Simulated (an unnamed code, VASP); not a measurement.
## Cross-check of SnPS3 between VASP and the unnamed code

Aim: how closely do two programs agree when they are given the same cell, functional and k mesh? The cell is taken from a series of runs on this material, whose earlier steps may have relaxed, scaled, displaced or heated it; both programs get it as it stands.

Method: plane waves, with VASP 6.6.1 beside it; PBEsol, in the unnamed code.

### 1. The starting structure

The structure is monoclinic, space group Pc (No. 7). Conventional cell: a = 6.496 Å, b = 7.447 Å, c = 11.136 Å, α = 90.00°, β = 124.44°, γ = 90.00°. Nearest to Sn lie 6 S at 2.85 to 3.15 Å. Sn has 7 S at 2.81 to 3.24 Å nearest. Nearest to P lie 3 S at 2.03 to 2.04 Å and 1 P at 2.22 Å. Nearest to S lie 1 P at 2.04 Å and 2 Sn at 2.82 to 3.00 Å. Nearest to S lie 1 P at 2.03 Å and 3 Sn at 2.85 to 3.19 Å. Farther neighbours and most contacts between anions are not listed.

### 2. VASP: relaxation of cell and atoms, PBEsol

The relaxed volume is the usual yardstick between codes: in a stiff, nearly cubic crystal its relative difference is about their pressure difference at one cell divided by the bulk modulus.

Lines of VASP's logs that name or quote its potential files are left out.

Contents of INCAR:

```
SYSTEM = SnPS3
PREC = Accurate
ENCUT = 500
EDIFF = 1E-07
NELM = 120
ISMEAR = 0
SIGMA = 0.01
LREAL = .FALSE.
ALGO = Normal
GGA = PS
NBANDS = 94
LORBIT = 11
LWAVE = .FALSE.
LCHARG = .FALSE.
ISIF = 3
IBRION = 2
NSW = 80
EDIFFG = -0.005
LASPH = .TRUE.
GGA_COMPAT = .FALSE.
NELMIN = 4
EFERMI = MIDGAP
KPAR = 4
```

Contents of POSCAR:

```
SnPS3
1.0
    6.4959460000      0.0000000000      0.0037790000
    0.0000000000      7.4473980000      0.0000000000
   -6.3027830000      0.0000000000      9.1803760000
Sn P S
4 4 12
Direct
    0.8027025377      0.3820577335      0.5257079435
    0.8027025377      0.6179422665      0.0257079435
    0.2363390298      0.1275649562      0.0257465353
    0.2363390298      0.8724350438      0.5257465353
    0.8686793151      0.8624953306      0.6835218144
    0.8686793151      0.1375046694      0.1835218145
    0.1332304110      0.6451041021      0.8190637859
    0.1332304110      0.3548958979      0.3190637859
    0.0992643826      0.0556767612      0.6921206582
    0.0992643826      0.9443232388      0.1921206582
    0.9087608174      0.4460783484      0.8076655894
    0.9087608174      0.5539216516      0.3076655894
    0.7039924290      0.9461338040      0.7833496812
    0.7039924290      0.0538661960      0.2833496812
    0.3772108657      0.7499381663      0.0194695206
    0.3772108657      0.2500618337      0.5194695206
    0.6283129116      0.7471898239      0.4859874590
    0.6283129116      0.2528101761      0.9859874590
    0.2866069880      0.5640224948      0.7106667431
    0.2866069880      0.4359775052      0.2106667431
```

Contents of KPOINTS:

```
Automatic mesh
0
Gamma
4 4 4
0 0 0
```

The projector-augmented-wave data sets are Sn_d, P and S (PBE family, release 64).

Started as:

```sh
> mpirun -np 4 vasp_std
```

Numbers of over 12 decimals in the logs are rounded to 6 here.

What it wrote:

```text
[banner, memory and clock lines left out]
running    4 mpi-ranks, on    1 nodes
 distrk:  each k-point on    1 cores,    4 groups
 distr:  one band on    1 cores,    1 groups

 POSCAR found type information on POSCAR SnP S
 POSCAR found :  3 types and      20 ions
|                                                                             |
|               ----> ADVICE to this user running VASP <----                  |
|                                                                             |
|     You have a (more or less) 'large supercell' and for larger cells it     |
|     might be more efficient to use real-space projection operators.         |
|     Therefore, try LREAL= Auto in the INCAR file.                           |
|     Mind: For very accurate calculation, you might also keep the            |
|     reciprocal projection scheme (i.e. LREAL=.FALSE.).                      |
|                                                                             |

|                                                                             |
|               ----> ADVICE to this user running VASP <----                  |
|                                                                             |
|     You enforced a specific xc type in the INCAR file but a different       |
|     [... a line on the potential file left out ...]
|     I HOPE YOU KNOW WHAT YOU ARE DOING!                                     |
|                                                                             |

 LDA part: xc-table for (Slater+PW92), standard interpolation
 POSCAR, INCAR and KPOINTS ok, starting setup
 FFT: planning ... GRIDC
 FFT: planning ... GRID_SOFT
 FFT: planning ... GRID
 WAVECAR not read
 entering main loop
       N       E                     dE             d eps       ncg     rms          rms(c)
DAV:   1     0.160709960614E+04    0.16071E+04   -0.59245E+04  5640   0.168E+03
DAV:   2     0.228287305280E+03   -0.13788E+04   -0.13214E+04  5744   0.440E+02
DAV:   3    -0.746993881942E+02   -0.30299E+03   -0.28547E+03  6746   0.191E+02
DAV:   4    -0.101491921043E+03   -0.26793E+02   -0.26197E+02  6744   0.575E+01
DAV:   5    -0.102841576899E+03   -0.13497E+01   -0.13396E+01  7800   0.125E+01    0.323E+01
DAV:   6    -0.100542712474E+03    0.22989E+01   -0.41773E+00  8016   0.661E+00    0.194E+01
DAV:   7    -0.100375230317E+03    0.16748E+00   -0.26693E+00  7560   0.434E+00    0.266E+00
DAV:   8    -0.100299084041E+03    0.76146E-01   -0.48690E-01  7072   0.245E+00    0.182E+00
DAV:   9    -0.100302680973E+03   -0.35969E-02   -0.42008E-02  7352   0.627E-01    0.687E-01
DAV:  10    -0.100302851502E+03   -0.17053E-03   -0.33079E-03  7800   0.229E-01    0.410E-01
DAV:  11    -0.100302883146E+03   -0.31644E-04   -0.85555E-04  7848   0.126E-01    0.550E-02
DAV:  12    -0.100302879648E+03    0.34979E-05   -0.76260E-05  7488   0.288E-02    0.291E-02
DAV:  13    -0.100302884720E+03   -0.50722E-05   -0.14695E-05  7176   0.135E-02    0.944E-03
DAV:  14    -0.100302885227E+03   -0.50630E-06   -0.19075E-06  7688   0.539E-03    0.829E-03
DAV:  15    -0.100302885296E+03   -0.69362E-07   -0.68074E-07  6584   0.344E-03
   1 F= -.10030289E+03 E0= -.10030289E+03  d E =-.100303E+03
[... from here on, the cycles between the ionic steps are left out ...]
   2 F= -.10030258E+03 E0= -.10030258E+03  d E =0.306186E-03
   3 F= -.10030379E+03 E0= -.10030379E+03  d E =-.903475E-03
   4 F= -.10030383E+03 E0= -.10030383E+03  d E =-.435570E-04
   5 F= -.10030384E+03 E0= -.10030384E+03  d E =-.537515E-04
   6 F= -.10030387E+03 E0= -.10030387E+03  d E =-.303996E-04
   7 F= -.10030389E+03 E0= -.10030389E+03  d E =-.513291E-04
   8 F= -.10030388E+03 E0= -.10030388E+03  d E =-.375445E-04
   9 F= -.10030390E+03 E0= -.10030390E+03  d E =-.553908E-04
 curvature:  -0.28 expect dE=-0.686E-05 dE for cont linesearch -0.259E-08
 trial: gam= 0.49417 g(F)=  0.198E-04 g(S)=  0.461E-05 ort = 0.115E-05 (trialstep = 0.663E+00)
 search vector abs. value=  0.608E-04
 bond charge predicted
       N       E                     dE             d eps       ncg     rms          rms(c)
DAV:   1    -0.100303895488E+03    0.23752E-05   -0.35679E-03  6160   0.156E-01    0.244E-02
DAV:   2    -0.100303910761E+03   -0.15273E-04   -0.16810E-04  8504   0.494E-02    0.848E-03
DAV:   3    -0.100303909795E+03    0.96627E-06   -0.27758E-06  7744   0.746E-03    0.628E-03
DAV:   4    -0.100303909397E+03    0.39827E-06   -0.92942E-07  7160   0.406E-03    0.238E-03
DAV:   5    -0.100303909422E+03   -0.25322E-07   -0.15357E-07  3512   0.180E-03
  10 F= -.10030391E+03 E0= -.10030391E+03  d E =-.115085E-04
 trial-energy change:   -0.000012  1 .order   -0.000014   -0.000017   -0.000011
 step:   2.0694(harm=  2.0694)  dis= 0.00084  next Energy=  -100.303924 (dE=-0.259E-04)
 reached required accuracy - stopping structural energy minimisation
```

From OUTCAR (step 2):

```text
ion  position               nearest neighbor table
   1  0.803  0.382  0.526-  11 2.85  17 2.88  16 2.90  19 2.94   9 3.00  12 3.15  20 3.23   7 3.34

  LATTYP: Found a simple monoclinic cell.
 ALAT       =     6.4959470992
 B/A-ratio  =     1.1464683881
 C/A-ratio  =     1.4141411493
 COS(beta)  =    -0.0216091665

 Subroutine GETGRP returns: Found  2 space group operations
 (whereof  1 operations were pure point group operations)

The static configuration has the point symmetry C_1 .
 The point group associated with its full space group is C_1h.

 Found     30 irreducible k-points:

   k-points           NKPTS =     30   k-points in BZ     NKDIM =     30   number of bands    NBANDS=     94

   dimension x,y,z NGX =    48 NGY =   54 NGZ =   84
   dimension x,y,z NGXF=    96 NGYF=  108 NGZF=  168

   ENCUT  =  500.0 eV  36.75 Ry    6.06 a.u.  11.84 13.58 20.30*2*pi/ulx,y,z

   NELECT =     148.0000    total number of electrons

 k-points in reciprocal lattice and weights: Automatic mesh
   0.00000000  0.00000000  0.00000000       0.016
   0.25000000  0.00000000  0.00000000       0.031
   0.50000000  0.00000000  0.00000000       0.016
   0.00000000  0.25000000  0.00000000       0.031
   0.25000000  0.25000000  0.00000000       0.062
   0.50000000  0.25000000  0.00000000       0.031
   0.00000000  0.50000000  0.00000000       0.016
   0.25000000  0.50000000  0.00000000       0.031
   0.50000000  0.50000000  0.00000000       0.016
[...]
0.25000000  0.50000000  0.50000000       0.031
   0.50000000  0.50000000  0.50000000       0.016

 average (electrostatic) potential at core
       1-101.4956       2-101.4956       3-101.4775       4-101.4775       5 -85.0333
       6 -85.0333       7 -85.0339       8 -85.0339       9 -86.3908      10 -86.3908
      11 -86.3371      12 -86.3371      13 -86.3180      14 -86.3180      15 -86.3571
      16 -86.3571      17 -86.3388      18 -86.3388      19 -86.4314      20 -86.4314

 E-fermi :   5.6117

 k-point     1 :       0.0000    0.0000    0.0000
  band No.  band energies     occupation
    ...
     70       3.8333      2.00000
     71       4.0987      2.00000
     72       4.4269      2.00000
     73       4.4298      2.00000
     74       4.5596      2.00000
     75       6.6850      0.00000
     76       6.9525      0.00000
     77       7.2722      0.00000
     78       7.3220      0.00000
     79       7.6165      0.00000
    ...

 k-point     2 :       0.2500    0.0000    0.0000
  band No.  band energies     occupation
    ...
     70       3.8116      2.00000
     71       4.1717      2.00000
     72       4.1989      2.00000
     73       4.3882      2.00000
     74       4.5319      2.00000
     75       6.7398      0.00000
     76       7.0360      0.00000
     77       7.2018      0.00000
     78       7.5058      0.00000
     79       7.5609      0.00000
    ...

 k-point     3 :       0.5000    0.0000    0.0000
  band No.  band energies     occupation
    ...
     70       3.9622      2.00000
     71       4.0120      2.00000
     72       4.1107      2.00000
     73       4.5538      2.00000
     74       4.6158      2.00000
     75       6.5032      0.00000
     76       6.8509      0.00000
     77       7.0297      0.00000
     78       7.0578      0.00000
     79       7.3403      0.00000
    ...

  Total       -0.0123993     -0.0328876     -0.0156361      0.0000000      0.0000000      0.0002384
  in kB       -0.0447639     -0.1187305     -0.0564491      0.0000000      0.0000000      0.0008607
  external PRESSURE =      -0.0733145 kB  Pullay stress =       0.0000000 kB

  energy-cutoff  :      500.00
  volume of cell :      443.79
      direct lattice vectors                 reciprocal lattice vectors
     6.493017301  0.000000000  0.003421039     0.153955915  0.000000000  0.105692841
     0.000000000  7.444838242  0.000000000     0.000000000  0.134321253  0.000000000
    -6.300445601  0.000000000  9.177450972    -0.000057389  0.000000000  0.108923319

 POSITION                                       TOTAL-FORCE (eV/Angst)
 -----------------------------------------------------------------------------------
      1.90095      2.84366      4.82559         0.001179     -0.000264     -0.003962
      5.05117      4.60118      0.23686         0.001179      0.000264     -0.003962
      1.37185      0.94952      0.23523        -0.000358     -0.002353     -0.003225
     -1.77837      6.49532      4.82395        -0.000358      0.002353     -0.003225
      1.33347      6.42178      6.27577         0.002866     -0.000694     -0.001371
      4.48370      1.02305      1.68704         0.002866      0.000694     -0.001371
     -4.29532      4.80159      7.51756        -0.000985     -0.001616      0.003504
     -1.14510      2.64325      2.92883        -0.000985      0.001616      0.003504
     -3.71773      0.41338      6.35291         0.001544      0.001440      0.001766
     -0.56751      7.03146      1.76419         0.001544     -0.001440      0.001766
      0.81239      3.32239      7.41646        -0.003454     -0.002396     -0.001493
      3.96261      4.12245      2.82774        -0.003454      0.002396     -0.001493
     -0.36287      7.04241      7.19160        -0.003196     -0.002152      0.003148
      2.78735      0.40243      2.60288        -0.003196      0.002152      0.003148
      2.32614      5.58105      0.17833         0.000316      0.000959      0.002528
     -0.82408      1.86379      4.76706         0.000316     -0.000959      0.002528
      1.01859      5.56484      4.46349        -0.000066      0.001106     -0.000966
     -2.13163      1.88000      9.05221        -0.000066     -0.001106     -0.000966
     -2.61782      4.19897      6.52546         0.002154     -0.001662      0.000071
      0.53241      3.24587      1.93674         0.002154      0.001662      0.000071
 -----------------------------------------------------------------------------------
    total drift:                                0.000001     -0.000000      0.001795

  FREE ENERGIE OF THE ION-ELECTRON SYSTEM (eV)
  ---------------------------------------------------
  free  energy   TOTEN  =      -100.3039094221 eV

  energy  without entropy=     -100.3039094221  energy(sigma->0) =     -100.30390942

 reached required accuracy - stopping structural energy minimisation

 total charge
# of ion       s       p       d       tot
------------------------------------------
    1        1.419   0.572   9.996  11.986
    2        1.419   0.572   9.996  11.986
    3        1.419   0.574   9.997  11.990
    4        1.419   0.574   9.997  11.990
    5        0.987   1.421   0.000   2.408
    6        0.987   1.421   0.000   2.408
    7        0.988   1.422   0.000   2.410
    8        0.988   1.422   0.000   2.410
    9        1.355   2.341   0.000   3.696
   10        1.355   2.341   0.000   3.696
   11        1.356   2.338   0.000   3.694
   12        1.356   2.338   0.000   3.694
   13        1.357   2.333   0.000   3.690
   14        1.357   2.333   0.000   3.690
   15        1.356   2.338   0.000   3.694
   16        1.356   2.338   0.000   3.694
   17        1.357   2.334   0.000   3.691
   18        1.357   2.334   0.000   3.691
   19        1.358   2.326   0.000   3.684
   20        1.358   2.326   0.000   3.684
--------------------------------------------------
tot         25.904  35.995  39.987 101.886

[... 3 further parts left out ...]
```

CONTCAR:

```
SnPS3
   1.00000000000000
     6.4930173006078356    0.0000000000000000    0.0034210388495362
     0.0000000000000000    7.4448382420291237    0.0000000000000000
    -6.3004456007932532    0.0000000000000000    9.1774509721737942
  Sn              P               S
     4     4    12
Direct
     0.8026924627963942    0.3819644026668443    0.5255098271398615
     0.8026924627963942    0.6180355973331555    0.0255098271398614
     0.2360668126253672    0.1275402219732288    0.0255428015444123
     0.2360668126253672    0.8724597780267713    0.5255428015444122
     0.8685997289125119    0.8625820521709711    0.6835006946471818
     0.8685997289125119    0.1374179478290290    0.1835006947471765
     0.1332616395141960    0.6449558013733337    0.8190838945066194
     0.1332616395141960    0.3550441986266663    0.3190838945066193
     0.0990905855936810    0.0555253799775656    0.6921938311040938
     0.0990905855936810    0.9444746200224345    0.1921938311040939
     0.9089384783965004    0.4462673490043039    0.8077789835535786
     0.9089384783965004    0.5537326509956962    0.3077789835535788
     0.7042350334176382    0.9459447665588580    0.7833538872027082
     0.7042350334176382    0.0540552334411420    0.2833538872027083
     0.3769715030942371    0.7496531916399094    0.0192913048924502
     0.3769715030942371    0.2503468083600907    0.5192913048924502
     0.6285772363639625    0.7474765917186487    0.4861192828156799
     0.6285772363639625    0.2525234082813514    0.9861192828156798
     0.2866662071855172    0.5640107423383840    0.7109252231934169
     0.2866662071855172    0.4359892576616161    0.2109252231934169
```

The run keeps the 2 symmetry operations of its start, so it cannot find a distortion of lower symmetry.

(Part 1 of 2 ends here.)

[Lines on the potential files, build, host, timing and source positions are cut from VASP's logs without a mark.]

[Logs are printed without paths, hosts, clocks, repeated set-up lines and the standing remarks that a program may print on its own settings, such as how far it seeks lower states.]

[Hosts, paths, dates, database ids (printed as entryN), source tags and the programs' standing remarks are cut or masked in the printed files.]

[VASP runs that did not converge can be left out without a line of their own.]
